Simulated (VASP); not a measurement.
# EuGe3Pt (I4mm) in VASP: single point with LDA+U

Aim: the single point of EuGe3Pt with LDA+U.

Program: VASP 6.6.1. These are calculated values, not measurements. Logs are shortened: lines on timing, memory, paths and dates and some standing lists are left out, and cuts for length are marked.

## Step 1: The cell of the first run

The structure is tetragonal, space group I4mm (No. 107). Conventional cell: a = 4.463 Å, b = 4.463 Å, c = 10.062 Å, α = 90.00°, β = 90.00°, γ = 90.00°. Within 4.5 Å of Eu (site symmetry 4mm) lie 13 Ge at 3.30 to 4.07 Å and 5 Pt at 3.49 to 3.55 Å and 4 Eu at 4.46 Å. Within 3.3 Å of Ge (site symmetry 4mm) lie 1 Pt at 2.45 Å and 4 Ge at 2.68 Å and 4 Eu at 3.30 Å. Ge (site symmetry 2mm) has 2 Pt at 2.49 Å and 6 Ge at 2.68 to 3.16 Å and 4 Eu at 3.31 to 3.41 Å within 3.5 Å. Within 3.2 Å of Pt (site symmetry 4mm) lie 5 Ge at 2.45 to 2.49 Å.

## Step 2: Single point, LDA+U, collinear spin, ferromagnetic start

INCAR reads:

```
SYSTEM = EuGe3Pt
  ALGO = Normal
  EDIFF = 1E-6
  ENCUT = 520
  GGA = CA
  ISIF = 2
  ISMEAR = -1
  ISPIN = 2
  KPAR = 4
  LASPH = .TRUE.
  LCHARG = .FALSE.
  LDAU = .TRUE.
  LDAUJ = 0 0 0
  LDAUL = 3 -1 -1
  LDAUPRINT = 1
  LDAUTYPE = 2
  LDAUU = 6 0 0
  LMAXMIX = 6
  LORBIT = 11
  LREAL = .FALSE.
  LWAVE = .FALSE.
  MAGMOM = 7 0 0 0 0
  NBANDS = 46
  NELM = 150
  PREC = Accurate
  SIGMA = 0.1
```

KPOINTS reads:

```
k-points
0
G
  12 12 12
  0 0 0
```

POSCAR reads:

```
EuGe3Pt
1.0
   -2.2316500000      2.2316500000      5.0312500000
    2.2316500000     -2.2316500000      5.0312500000
    2.2316500000      2.2316500000     -5.0312500000
Eu Ge Pt
1 3 1
Direct
    0.0000000000      0.0000000000      0.0000000000
    0.4045000000      0.4045000000      0.0000000000
    0.7568800000      0.2568800000      0.5000000000
    0.2568800000      0.7568800000      0.5000000000
    0.6475100000      0.6475100000      0.0000000000
```

Potentials or basis: VASP PAW PBE potentials, release 64 (Eu, Ge_d, Pt).

Run with:

```console
$ cat potpaw_PBE.64/Eu/POTCAR potpaw_PBE.64/Ge_d/POTCAR potpaw_PBE.64/Pt/POTCAR > POTCAR
$ mpirun -np 4 vasp_std > vasp.out
```

OUTCAR:

```text
SYSTEM = EuGe3Pt
   EDIFF = 1E-6
   ENCUT = 520
   GGA = CA
   ISIF = 2
   ISMEAR = -1
   ISPIN = 2
   LASPH = .TRUE.
   LORBIT = 11
   LREAL = .FALSE.
   NELM = 150
   PREC = Accurate

 ion  position               nearest neighbor table
   1  0.000  0.000  0.000-   5 3.49   5 3.49   5 3.49   5 3.49
   2  0.404  0.404  0.000-   5 2.45   4 2.68   3 2.68   4 2.68   3 2.68
   3  0.757  0.257  0.500-   5 2.49   5 2.49   2 2.68   2 2.68
   4  0.257  0.757  0.500-   5 2.49   5 2.49   2 2.68   2 2.68
   5  0.648  0.648  0.000-   2 2.45   3 2.49   4 2.49   3 2.49   4 2.49   1 3.49   1 3.49   1 3.49
                             1 3.49

  LATTYP: Found a body centered tetragonal cell.
 ALAT       =     4.4633000000
 C/A-ratio  =     2.2544977931

  Lattice vectors:

 A1 = (  -2.2316500000,   2.2316500000,   5.0312500000)
 A2 = (   2.2316500000,  -2.2316500000,   5.0312500000)
 A3 = (   2.2316500000,   2.2316500000,  -5.0312500000)

Analysis of symmetry for initial positions (statically):
=====================================================================
 Subroutine PRICEL returns:
 Original cell was already a primitive cell.

 Routine SETGRP: Setting up the symmetry group for a
 body centered tetragonal supercell.

 Subroutine GETGRP returns: Found  8 space group operations
 (whereof  8 operations were pure point group operations)
 out of a pool of 16 trial point group operations.

The static configuration has the point symmetry C_4v.

Analysis of symmetry for dynamics (positions and initial velocities):
=====================================================================
 Subroutine PRICEL returns:
 Original cell was already a primitive cell.

 Routine SETGRP: Setting up the symmetry group for a
 body centered tetragonal supercell.

 Subroutine GETGRP returns: Found  8 space group operations
[... 201 lines left out ...]
  o =  0.9727  v = -0.0000  0.0000 -0.0000 -1.0000 -0.0000 -0.0000 -0.0000  0.0000  0.0000  0.0000  0.0000  0.0000  0.0000  0.0000      0.0000  0.0000  0.0000  0.0000  0.0000  0.0000  0.0000  0.0000  0.0000  0.0000  0.0000  0.0000  0.0000  0.0000
  o =  0.9741  v =  0.0000  0.0000  0.0000 -0.0000  0.0000  1.0000 -0.0000  0.0000  0.0000  0.0000  0.0000  0.0000  0.0000  0.0000      0.0000  0.0000  0.0000  0.0000  0.0000  0.0000  0.0000  0.0000  0.0000  0.0000  0.0000  0.0000  0.0000  0.0000
  o =  0.9753  v =  0.0000 -0.0000  0.0000  0.0000  0.6733 -0.0000 -0.7394  0.0000  0.0000  0.0000  0.0000  0.0000  0.0000  0.0000      0.0000  0.0000  0.0000  0.0000  0.0000  0.0000  0.0000  0.0000  0.0000  0.0000  0.0000  0.0000  0.0000  0.0000
  o =  0.9753  v =  0.7394  0.0000  0.6733 -0.0000 -0.0000 -0.0000  0.0000  0.0000  0.0000  0.0000  0.0000  0.0000  0.0000  0.0000      0.0000  0.0000  0.0000  0.0000  0.0000  0.0000  0.0000  0.0000  0.0000  0.0000  0.0000  0.0000  0.0000  0.0000

 number of electron      69.0000003 magnetization       6.9762283

 Free energy of the ion-electron system (eV)
  ---------------------------------------------------
  ext. energy  EPLUGINS =         0.00000000
  ---------------------------------------------------
  free energy    TOTEN  =       -37.37069320 eV

  energy without entropy =      -37.31929408  energy(sigma->0) =      -37.34499364

 E-fermi :   6.2272     XC(G=0): -11.5852

 val. band max:        6.2192492519   @ k =  -0.1667  -0.3333   0.1667
 cond. band min:       6.2287803808   @ k =  -0.1667   0.4167   0.1667
 fundamental gap:      0.0095311289
 Fermi energy:         6.2272091433

 spin component 1

 k-point     1 :       0.0000    0.0000    0.0000
  band No.  band energies     occupation
      1     -33.7319      1.00000
      2     -18.3902      1.00000
      3     -18.3895      1.00000
      4     -18.3566      1.00000
      5     -18.3551      1.00000
      6     -18.3551      1.00000
[... 2345 lines left out ...]
     45      14.7726      0.00000
     46      14.8930      0.00000

 [... further k-points ...]

------------------------ aborting loop because EDIFF is reached ----------------------------------------

  FORCE on cell =-STRESS in cart. coord.  units (eV):
  Direction    XX          YY          ZZ          XY          YZ          ZX
  --------------------------------------------------------------------------------------
  -------------------------------------------------------------------------------------
  Total       -1.6367368     -1.6367368     -1.9272547      0.0000000      0.0000000      0.0000000
  in kB      -26.1638341    -26.1638341    -30.8078669      0.0000000      0.0000000      0.0000000
  external PRESSURE =     -27.7118450 kB  Pullay stress =       0.0000000 kB

 VOLUME and BASIS-vectors are now :
 -----------------------------------------------------------------------------
  energy-cutoff  :      520.00
  volume of cell :      100.23
      direct lattice vectors                 reciprocal lattice vectors
    -2.231650000  2.231650000  5.031250000     0.000000000  0.224049470  0.099378882
     2.231650000 -2.231650000  5.031250000     0.224049470  0.000000000  0.099378882
     2.231650000  2.231650000 -5.031250000     0.224049470  0.224049470  0.000000000

 POSITION                                       TOTAL-FORCE (eV/Angst)
 -----------------------------------------------------------------------------------
      0.00000      0.00000      0.00000        -0.000000     -0.000000     -0.066481
      0.00000      0.00000      4.07028         0.000000      0.000000      0.017155
      0.00000      2.23165      2.58486         0.000000      0.000000      0.028729
      2.23165      0.00000      2.58486         0.000000      0.000000      0.028729
      0.00000      0.00000      6.51557         0.000000      0.000000     -0.008131
 -----------------------------------------------------------------------------------
    total drift:                               -0.000002     -0.000002      0.001197

  FREE ENERGIE OF THE ION-ELECTRON SYSTEM (eV)
  ---------------------------------------------------
  free  energy   TOTEN  =       -37.3706932036 eV

  energy  without entropy=      -37.3192940824  energy(sigma->0) =      -37.34499364

 total charge

# of ion       s       p       d       f       tot
--------------------------------------------------
    1        2.018   5.701   0.304   6.801  14.825
    2        1.154   1.176  10.046   0.000  12.376
    3        1.171   1.125  10.056   0.000  12.352
    4        1.171   1.125  10.056   0.000  12.352
    5        0.716   0.683   8.140   0.000   9.539
--------------------------------------------------
tot          6.230   9.810  38.603   6.801  61.444

 magnetization (x)

# of ion       s       p       d       f       tot
--------------------------------------------------
    1       -0.010  -0.090   0.049   6.784   6.734
    2       -0.003  -0.008   0.001   0.000  -0.010
    3       -0.003  -0.009   0.001   0.000  -0.011
    4       -0.003  -0.009   0.001   0.000  -0.011
    5       -0.004  -0.005  -0.014   0.000  -0.023
--------------------------------------------------
tot         -0.023  -0.120   0.038   6.784   6.678
```

OSZICAR:

```text
N       E                     dE             d eps       ncg     rms          rms(c)
DAV:   1     0.657914862796E+03    0.65791E+03   -0.29271E+04 42112   0.568E+03
DAV:   2     0.129174008383E+03   -0.52874E+03   -0.48798E+03 36962   0.106E+03
DAV:   3    -0.163198641503E+02   -0.14549E+03   -0.13811E+03 35670   0.260E+02
[... 10 lines left out ...]
DAV:  14    -0.373707226912E+02   -0.15955E-03   -0.98516E-04 51644   0.196E-01    0.395E-01
DAV:  15    -0.373706967697E+02    0.25921E-04   -0.21031E-04 50452   0.193E-01    0.365E-01
DAV:  16    -0.373706995146E+02   -0.27449E-05   -0.72280E-05 47730   0.515E-02    0.211E-01
DAV:  17    -0.373706927394E+02    0.67752E-05   -0.30228E-05 41614   0.983E-02    0.540E-02
DAV:  18    -0.373706930725E+02   -0.33315E-06   -0.13985E-05 46136   0.409E-02    0.186E-02
DAV:  19    -0.373706932036E+02   -0.13104E-06   -0.27470E-06 29108   0.198E-02
   1 F= -.37370693E+02 E0= -.37344994E+02  d E =-.513991E-01  mag=     6.9762
```

stdout:

```text
POSCAR found type information on POSCAR EuGePt
 POSCAR found :  3 types and       5 ions
 scaLAPACK will be used
 -----------------------------------------------------------------------------
|                                                                             |
|                                                                             |
|     You enforced a specific xc type in the INCAR file but a different       |
|     I HOPE YOU KNOW WHAT YOU ARE DOING!                                     |
|                                                                             |
 -----------------------------------------------------------------------------

 LDA part: xc-table for (Slater(with rela. corr.)+CA(PZ))
 , standard interpolation
 POSCAR, INCAR and KPOINTS ok, starting setup
 FFT: planning ... GRIDC
 FFT: planning ... GRID_SOFT
 FFT: planning ... GRID
 WAVECAR not read
 entering main loop
```

Run time: 14 min. Hardware: 4 MPI ranks of AMD EPYC 9R45 (Zen 5), shared host; peak memory 1.2 GiB.

What came out:

| Property | Result |
| --- | --- |
| Free energy | -37.3707 eV |
| Pressure | -2.8 GPa |
| Largest force | 0.066 eV/Å |
| Band gap on the k mesh | zero (filled and empty bands overlap) |
| Net moment | 6.98 μB per cell |
| Site moments | Eu +6.73; Ge -0.01; Pt -0.02 μB |
| Valence electrons inside the program's atomic spheres | Eu 14.82; Ge 12.38, 12.35 (each value once); Pt 9.54 |

Forces on the atoms (eV/Å):
```
Eu   0.000  0.000 -0.066
Ge   0.000  0.000  0.017
Ge   0.000  0.000  0.029
Ge   0.000  0.000  0.029
Pt   0.000  0.000 -0.008
```

Levels at points of the mesh, in eV from the Fermi level:
Spin up:
```csv
k point,band 34,band 35,band 36,band 37,band 38,band 39,band 40,band 41,band 42,band 43
"(0.00, 0.00, 0.00)",-1.31,-1.25,-1.24,-1.24,0.47,0.47,0.87,0.99,3.52,4.13
"(0.50, 0.00, 0.00)",-1.29,-1.26,-1.25,-1.07,-0.09,0.22,1.25,1.78,2.17,3.37
"(0.50, 0.50, 0.00)",-1.30,-1.29,-1.26,-1.25,-1.22,2.17,3.16,3.71,3.86,4.03
"(0.50, 0.50, 0.50)",-1.23,-1.18,-1.18,-0.71,1.49,1.49,1.74,1.82,2.38,2.93
```
Spin down:
```csv
k point,band 29,band 30,band 31,band 32,band 33,band 34
"(0.00, 0.00, 0.00)",-1.94,-1.94,0.35,0.35,1.06,1.20
"(0.50, 0.00, 0.00)",-2.04,-1.21,-0.29,0.12,1.35,1.97
"(0.50, 0.50, 0.00)",-2.44,-2.33,-2.21,2.28,3.25,4.07
"(0.50, 0.50, 0.50)",-2.60,-0.60,1.81,1.81,2.01,2.11
```

Eigenvalues of the final occupation matrices:
| site | spin | trace | eigenvalues |
| --- | --- | --- | --- |
| site 1 f | 1 | 6.80 | 0.97 0.97 0.97 0.97 0.97 0.98 0.98 |
| site 1 f | 2 | 0.01 | 0.00 0.00 0.00 0.00 0.00 0.00 0.00 |

Caveat: the PAW data sets were made with another functional, which shifts forces and pressure a little; spin-orbit coupling is left out, which moves the levels of the heavy elements. The state reached can hang on the start; a lower one may exist.
